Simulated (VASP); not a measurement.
# Ba2HN (R-3m) in VASP: equation of state

Aim: energy against volume of Ba2HN in PBE, for its equilibrium volume and stiffness.

Everything below comes from runs of VASP 6.6.1. Logs are shortened: lines on timing, memory, paths and dates and some standing lists are left out, and cuts for length are marked.

**1. The structure**

Symmetry: R-3m, No. 166, trigonal system. Conventional cell: a = 4.026 Å, b = 4.026 Å, c = 20.493 Å, α = 90.00°, β = 90.00°, γ = 120.00°. Around Ba (site symmetry 3m) lie 3 N at 2.77 Å and 3 H at 3.01 Å. Around N (site symmetry -3m) lie 6 Ba at 2.77 Å. H (site symmetry -3m) has 6 Ba at 3.01 Å as nearest neighbours.

**2. Equation of state, PBE, 22.53 Å³/atom (volume scaled by 0.94)**

File INCAR:

```
SYSTEM = Ba2HN
  PREC = Accurate
  ENCUT = 520
  EDIFF = 1E-7
  ISMEAR = -1
  SIGMA = 0.05
  LREAL = .False.
  LASPH = .True.
  NELM = 80
  ALGO = Normal
  ISIF = 2
  LWAVE = .False.
  LCHARG = .False.
  GGA = PE
  NBANDS = 21
```

File KPOINTS:

```
Automatic mesh
0
Gamma
  8 8 8
  0 0 0
```

File POSCAR:

```
Ba2HN
1.0
    1.9719068368      1.1384809431      6.6915527086
   -1.9719068368      1.1384809431      6.6915527086
    0.0000000000     -2.2769618862      6.6915527086
Ba N H
2 1 1
Direct
    0.7599600000      0.7599600000      0.7599600000
    0.2400400000      0.2400400000      0.2400400000
    0.5000000000      0.5000000000      0.5000000000
    0.0000000000      0.0000000000      0.0000000000
```

Potentials or basis: VASP PAW PBE potentials, release 64 (Ba_sv, N, H).

On the command line:

```
$ cat potpaw_PBE.64/Ba_sv/POTCAR potpaw_PBE.64/N/POTCAR potpaw_PBE.64/H/POTCAR > POTCAR
$ mpirun -np 1 vasp_std > vasp.out
```

OUTCAR:

```text
SYSTEM = Ba2HN
   PREC = Accurate
   ENCUT = 520
   EDIFF = 1E-7
   ISMEAR = -1
   LREAL = .False.
   LASPH = .True.
   NELM = 80
   ISIF = 2
   GGA = PE

 Found     65 irreducible k-points:

 Following reciprocal coordinates:
            Coordinates               Weight
  0.000000  0.000000  0.000000      1.000000
  0.125000  0.000000  0.000000      6.000000
  0.250000  0.000000  0.000000      6.000000
  0.375000  0.000000 -0.000000      6.000000
  0.500000  0.000000  0.000000      3.000000
  0.125000  0.125000  0.000000      6.000000
   k-points           NKPTS =     65   k-points in BZ     NKDIM =     65   number of bands    NBANDS=     21
   number of dos      NEDOS =    301   number of ions     NIONS =      4
   total plane-waves  NPLWV = 157464
   dimension x,y,z NGX =    54 NGY =   54 NGZ =   54
   dimension x,y,z NGXF=   108 NGYF=  108 NGZF=  108
   ions per type =               2   1   1
   NGX,Y,Z   is equivalent  to a cutoff of  12.70, 12.70, 12.70 a.u.
   NGXF,Y,Z  is equivalent  to a cutoff of  25.40, 25.40, 25.40 a.u.
 SYSTEM =  Ba2HN
   PREC   = accura    normal or accurate (medium, high low for compatibility)
   ISTART =      0    job   : 0-new  1-cont  2-samecut
   ICHARG =      2    charge: 1-file 2-atom 10-const
   ISPIN  =      1    spin polarized calculation?
   LNONCOLLINEAR =      F non collinear calculations
   LSORBIT =      F    spin-orbit coupling
   LASPH  =      T    aspherical Exc in radial PAW
   ENCUT  =  520.0 eV  38.22 Ry    6.18 a.u.  13.14 13.14 13.14*2*pi/ulx,y,z
   NELM   =     80;   NELMIN=  2; NELMDL= -5     # of ELM steps
   EDIFF  = 0.1E-06   stopping-criterion for ELM
   LREAL  =      F    real-space projection
   EDIFFG = 0.1E-05   stopping-criterion for IOM
   NSW    =      0    number of steps for IOM
   IBRION =     -1    ionic relax: 0-MD 1-quasi-New 2-CG
   NFREE  =      0    steps in history (QN), initial steepest desc. (CG)
   ISIF   =      2    stress and relaxation
   ISYM   =      2    0-nonsym 1-usesym 2-fastsym
   POTIM  = 0.5000    time-step for ionic-motion
   TEBEG  =    0.0;   TEEND  =   0.0 temperature during run
   PSTRESS=    0.0 pullay stress
   NELECT =      26.0000    total number of electrons
   NUPDOWN=      -1.0000    fix difference up-down
   EMIN   =  10.00;   EMAX   =-10.00  energy-range for DOS
   EFERMI =   0.00;   METHOD = LEGACY
   ISMEAR =    -1;   SIGMA  =   0.05  broadening in eV -4-tet -1-fermi 0-gaus
   EFERMI_NEDOS =   21; number of points for ismear=-14 and -15
   IALGO  =     38    algorithm
   IMIX   =      4    mixing-type and parameters
     AMIX     =   0.40;   BMIX     =  1.00
     AMIX_MAG =   1.60;   BMIX_MAG =  1.00
  volume/ion in A,a.u.               =      22.53       152.06
  Fermi-wavevector in a.u.,A,eV,Ry     =   1.081689  2.044096 15.919519  1.170052
  Thomas-Fermi vector in A             =   2.217712
   LORBIT       =      0    0 simple, 1 ext, 2 COOP (PROOUT), +10 PAW based schemes
   GGA     = PE    functional components
   LHFCALC =     F    Hartree Fock is set to
   AEXX    =    0.0000 exact exchange contribution
   IVDW    =     0    specifies the selected vdW correction
   LEPSILON=     F    determine dielectric tensor
   LRPA    =     F    only Hartree local field effects (RPA)
 non-spin polarized calculation
  energy-cutoff  :      520.00
  volume of cell :       90.13
 maximum number of plane-waves:      2464
 NGX is ok and might be reduce to    54
   NGX = 27   NGY = 27   NGZ = 27

 number of electron      26.0000000 magnetization

 Free energy of the ion-electron system (eV)
  ---------------------------------------------------
  ext. energy  EPLUGINS =         0.00000000
  ---------------------------------------------------
  free energy    TOTEN  =       -17.29100793 eV

  energy without entropy =      -17.29100267  energy(sigma->0) =      -17.29100530

 E-fermi :   2.8962     XC(G=0):  -9.0599

 val. band max:        2.4168660941   @ k =  -0.2500   0.5000   0.2500
 cond. band min:       3.3143682420   @ k =   0.5000   0.5000   0.0000
 fundamental gap:      0.8975021479
 Fermi energy:         2.8962262108

 k-point     1 :       0.0000    0.0000    0.0000
  band No.  band energies     occupation
      1     -24.6014      2.00000
      2     -24.3769      2.00000
      3     -11.3163      2.00000
      4      -9.3065      2.00000
      5      -9.3065      2.00000
      6      -9.2032      2.00000
[... 13 lines left out ...]
     20       7.8254      0.00000
     21       8.0828      0.00000

 k-point     2 :       0.1250    0.0000    0.0000
  band No.  band energies     occupation
      1     -24.5733      2.00000
      2     -24.3648      2.00000
      3     -11.2609      2.00000
      4      -9.5576      2.00000
      5      -9.4244      2.00000
      6      -9.3667      2.00000
[... 13 lines left out ...]
     20       7.7100      0.00000
     21       8.5796      0.00000

 k-point     3 :       0.2500    0.0000    0.0000
  band No.  band energies     occupation
      1     -24.5014      2.00000
      2     -24.3384      2.00000
      3     -11.1855      2.00000
      4     -10.0318      2.00000
      5      -9.7952      2.00000
      6      -9.4966      2.00000
[... 13 lines left out ...]
     20       8.3329      0.00000
     21       9.0085      0.00000

 k-point     4 :       0.3750    0.0000   -0.0000
  band No.  band energies     occupation
      1     -24.4186      2.00000
      2     -24.3211      2.00000
      3     -11.2819      2.00000
      4     -10.3183      2.00000
      5      -9.9192      2.00000
      6      -9.6141      2.00000
[... 13 lines left out ...]
     20       8.8793      0.00000
     21       9.2201      0.00000

 k-point     5 :       0.5000    0.0000    0.0000
  band No.  band energies     occupation
      1     -24.3733      2.00000
      2     -24.3243      2.00000
      3     -11.3760      2.00000
      4     -10.4370      2.00000
      5      -9.8002      2.00000
      6      -9.6602      2.00000
[... 13 lines left out ...]
     20       8.9580      0.00000
     21      10.0506      0.00000

 k-point     6 :       0.1250    0.1250    0.0000
  band No.  band energies     occupation
      1     -24.5722      2.00000
      2     -24.3660      2.00000
      3     -11.2534      2.00000
      4      -9.5894      2.00000
      5      -9.4037      2.00000
      6      -9.3774      2.00000
[... 13 lines left out ...]
     20       7.3499      0.00000
     21       8.6586      0.00000

 [... further k-points ...]

------------------------ aborting loop because EDIFF is reached ----------------------------------------

  FORCE on cell =-STRESS in cart. coord.  units (eV):
  Direction    XX          YY          ZZ          XY          YZ          ZX
  --------------------------------------------------------------------------------------
  -------------------------------------------------------------------------------------
  Total        2.5871826      2.5871826      2.9001678      0.0000000     -0.0000000      0.0000000
  in kB       45.9882999     45.9882999     51.5517490      0.0000000     -0.0000000      0.0000000
  external PRESSURE =      47.8427829 kB  Pullay stress =       0.0000000 kB

 VOLUME and BASIS-vectors are now :
 -----------------------------------------------------------------------------
  energy-cutoff  :      520.00
  volume of cell :       90.13
      direct lattice vectors                 reciprocal lattice vectors
     1.971906837  1.138480943  6.691552709     0.253561675  0.146393901  0.049814049
    -1.971906837  1.138480943  6.691552709    -0.253561675  0.146393901  0.049814049
     0.000000000 -2.276961886  6.691552709     0.000000000 -0.292787802  0.049814049

 POSITION                                       TOTAL-FORCE (eV/Angst)
 -----------------------------------------------------------------------------------
      0.00000      0.00000     15.25594         0.000000     -0.000000     -0.494494
      0.00000      0.00000      4.81872         0.000000     -0.000000      0.494494
      0.00000      0.00000     10.03733         0.000000      0.000000      0.000000
      0.00000      0.00000      0.00000        -0.000000     -0.000000     -0.000000
 -----------------------------------------------------------------------------------
    total drift:                               -0.000000     -0.000000     -0.000000

  FREE ENERGIE OF THE ION-ELECTRON SYSTEM (eV)
  ---------------------------------------------------
  free  energy   TOTEN  =       -17.2910079267 eV

  energy  without entropy=      -17.2910026710  energy(sigma->0) =      -17.29100530
```

OSZICAR:

```text
N       E                     dE             d eps       ncg     rms          rms(c)
DAV:   1     0.156066470627E+03    0.15607E+03   -0.11626E+04  2730   0.108E+03
DAV:   2    -0.121047975713E+02   -0.16817E+03   -0.16100E+03  4008   0.219E+02
DAV:   3    -0.224727175848E+02   -0.10368E+02   -0.10301E+02  3501   0.569E+01
DAV:   4    -0.227161735139E+02   -0.24346E+00   -0.24328E+00  4032   0.742E+00
DAV:   5    -0.227201481016E+02   -0.39746E-02   -0.39742E-02  3558   0.791E-01    0.126E+01
DAV:   6    -0.178293646485E+02    0.48908E+01   -0.39434E+01  3197   0.264E+01    0.878E+00
DAV:   7    -0.173752567179E+02    0.45411E+00   -0.39863E+00  3216   0.871E+00    0.334E+00
DAV:   8    -0.172827224426E+02    0.92534E-01   -0.44883E-01  3163   0.378E+00    0.115E+00
DAV:   9    -0.172866015306E+02   -0.38791E-02   -0.48549E-02  3701   0.125E+00    0.490E-01
DAV:  10    -0.172906488054E+02   -0.40473E-02   -0.11367E-02  3249   0.569E-01    0.135E-01
DAV:  11    -0.172909157503E+02   -0.26694E-03   -0.28264E-03  3591   0.277E-01    0.557E-02
DAV:  12    -0.172910113480E+02   -0.95598E-04   -0.55757E-04  3320   0.141E-01    0.233E-02
DAV:  13    -0.172910079486E+02    0.33994E-05   -0.28258E-05  3681   0.312E-02    0.158E-02
DAV:  14    -0.172910078002E+02    0.14838E-06   -0.59525E-06  3341   0.128E-02    0.437E-03
DAV:  15    -0.172910079027E+02   -0.10245E-06   -0.25756E-06  3453   0.789E-03    0.188E-03
DAV:  16    -0.172910079267E+02   -0.24034E-07   -0.32121E-07  3233   0.312E-03
   1 F= -.17291008E+02 E0= -.17291005E+02  d E =-.525570E-05
```

It took 9.8 min on 1 thread of AMD EPYC 7R43 (Zen 3), shared host; peak memory 0.4 GiB.

What came out:

| Property | Result |
| --- | --- |
| Free energy | -17.2910 eV |
| Pressure | 4.8 GPa |
| Largest force | 0.494 eV/Å |
| Band gap on the k mesh | 0.90 eV, indirect (least direct gap 1.33 eV) |

Caveat: spin-orbit coupling is left out, which moves the levels of the heavy elements.

**3. Equation of state, PBE, 23.01 Å³/atom (volume scaled by 0.96)**

File INCAR:

```
SYSTEM = Ba2HN
ALGO     = Normal         ! electronic algorithm
EDIFF    = 1E-7           ! SCF threshold, eV
ENCUT    = 520            ! plane-wave cutoff, eV
GGA      = PE             ! functional
ISIF     = 2              ! what is computed and relaxed
ISMEAR   = -1             ! smearing method
LASPH    = .TRUE.         ! aspherical terms in the spheres
LCHARG   = .FALSE.        ! write CHGCAR
LREAL    = .FALSE.        ! projectors in reciprocal space
LWAVE    = .FALSE.        ! write WAVECAR
NBANDS   = 21             ! bands
NELM     = 60             ! most SCF steps
PREC     = Accurate       ! precision mode
SIGMA    = 0.05           ! smearing width, eV
```

File KPOINTS:

```
k-points
0
G
  8 8 8
  0 0 0
```

File POSCAR:

```
Ba2HN
1.0
    1.9857939623      1.1464986787      6.7386778719
   -1.9857939623      1.1464986787      6.7386778719
    0.0000000000     -2.2929973574      6.7386778719
Ba N H
2 1 1
Direct
    0.7599600000      0.7599600000      0.7599600000
    0.2400400000      0.2400400000      0.2400400000
    0.5000000000      0.5000000000      0.5000000000
    0.0000000000      0.0000000000      0.0000000000
```

Potentials or basis: VASP PAW PBE potentials, release 64 (Ba_sv, N, H).

On the command line:

```
$ cat potpaw_PBE.64/Ba_sv/POTCAR potpaw_PBE.64/N/POTCAR potpaw_PBE.64/H/POTCAR > POTCAR
$ mpirun -np 1 vasp_std > vasp.out
```

Run time: 11 min. Hardware: 1 thread of AMD EPYC 7R43 (Zen 3), shared host; peak memory 0.4 GiB.

Results (log left out):

* Free energy: -17.3410 eV
* Pressure: 3.5 GPa
* Largest force: 0.350 eV/Å
* Band gap on the k mesh: 0.95 eV, indirect (least direct gap 1.34 eV)

Caveat: spin-orbit coupling is left out, which moves the levels of the heavy elements.

**4. Equation of state, PBE, 23.49 Å³/atom (volume scaled by 0.98)**

File INCAR:

```
SYSTEM = Ba2HN
PREC = Accurate ; ENCUT = 520
EDIFF = 1E-7 ; ISMEAR = -1
SIGMA = 0.05 ; LREAL = .FALSE.
LASPH = .TRUE. ; NELM = 100
ALGO = Normal ; ISIF = 2
LWAVE = .FALSE. ; LCHARG = .FALSE.
GGA = PE ; NBANDS = 21
```

File KPOINTS:

```
Automatic mesh
0
G
  8 8 8
  0 0 0
```

File POSCAR:

```
Ba2HN
1.0
    1.9994895258      1.1544058160      6.7851529810
   -1.9994895258      1.1544058160      6.7851529810
    0.0000000000     -2.3088116320      6.7851529810
Ba N H
2 1 1
Direct
    0.7599600000      0.7599600000      0.7599600000
    0.2400400000      0.2400400000      0.2400400000
    0.5000000000      0.5000000000      0.5000000000
    0.0000000000      0.0000000000      0.0000000000
```

On the command line:

```
$ cat potpaw_PBE.64/Ba_sv/POTCAR potpaw_PBE.64/N/POTCAR potpaw_PBE.64/H/POTCAR > POTCAR
$ mpirun -np 1 vasp_std > vasp.out
```

Run time: 12 min. Hardware: 1 thread of AMD EPYC 7R43 (Zen 3), shared host; peak memory 0.41 GiB.

The run converged. Its results:

| Quantity | Value |
| --- | --- |
| Free energy | -17.3763 eV |
| Pressure | 2.3 GPa |
| Largest force | 0.216 eV/Å |
| Band gap on the k mesh | 0.99 eV, indirect (least direct gap 1.35 eV) |

Caveat: spin-orbit coupling is left out, which moves the levels of the heavy elements.

**5. Equation of state, PBE, 24.45 Å³/atom (volume scaled by 1.02)**

File INCAR:

```
PREC = Accurate
ENCUT = 520
EDIFF = 1E-7
ISMEAR = -1
SIGMA = 0.05
LREAL = False
LASPH = True
NELM = 60
ALGO = Normal
ISIF = 2
LWAVE = False
LCHARG = False
GGA = PE
NBANDS = 21
```

File KPOINTS:

```
Automatic mesh
0
Gamma
  8 8 8
```

File POSCAR:

```
Ba2HN
1.0
    2.0263315143      1.1699030453      6.8762397290
   -2.0263315143      1.1699030453      6.8762397290
    0.0000000000     -2.3398060906      6.8762397290
Ba N H
2 1 1
Direct
    0.7599600000      0.7599600000      0.7599600000
    0.2400400000      0.2400400000      0.2400400000
    0.5000000000      0.5000000000      0.5000000000
    0.0000000000      0.0000000000      0.0000000000
```

On the command line:

```
$ cat potpaw_PBE.64/Ba_sv/POTCAR potpaw_PBE.64/N/POTCAR potpaw_PBE.64/H/POTCAR > POTCAR
$ mpirun -np 1 vasp_std > vasp.out
```

Run time: 11 min. Hardware: 1 thread of AMD EPYC 7R43 (Zen 3), shared host; peak memory 0.42 GiB.

Results (log left out):

* Free energy: -17.4086 eV
* Pressure: 0.3 GPa
* Largest force: 0.023 eV/Å
* Band gap on the k mesh: 1.07 eV, indirect (least direct gap 1.36 eV)

Caveat: spin-orbit coupling is left out, which moves the levels of the heavy elements.

**6. Equation of state, PBE**

Potentials or basis: VASP PAW PBE potentials, release 64 (Ba_sv, N, H).

No new run: the results of the series are fitted here.

What came out:

```
Equilibrium volume                        : 24.66 Å³/atom (rough: see the caveat)
Bulk modulus at fixed shape and positions : 44 GPa (rough)
```

Energy against volume, from the lowest point:
```tsv
volume (Å³/atom)	energy (meV/atom)
22.534	29.39
23.013	16.90
23.492	8.07
23.972	2.55
24.451	0.00
```

Caveat: the minimum lies near or beyond the end of the volumes run; the cell was scaled at fixed shape and fractional positions, which overstates the stiffness of a crystal with free parameters, most of all of layers and chains.
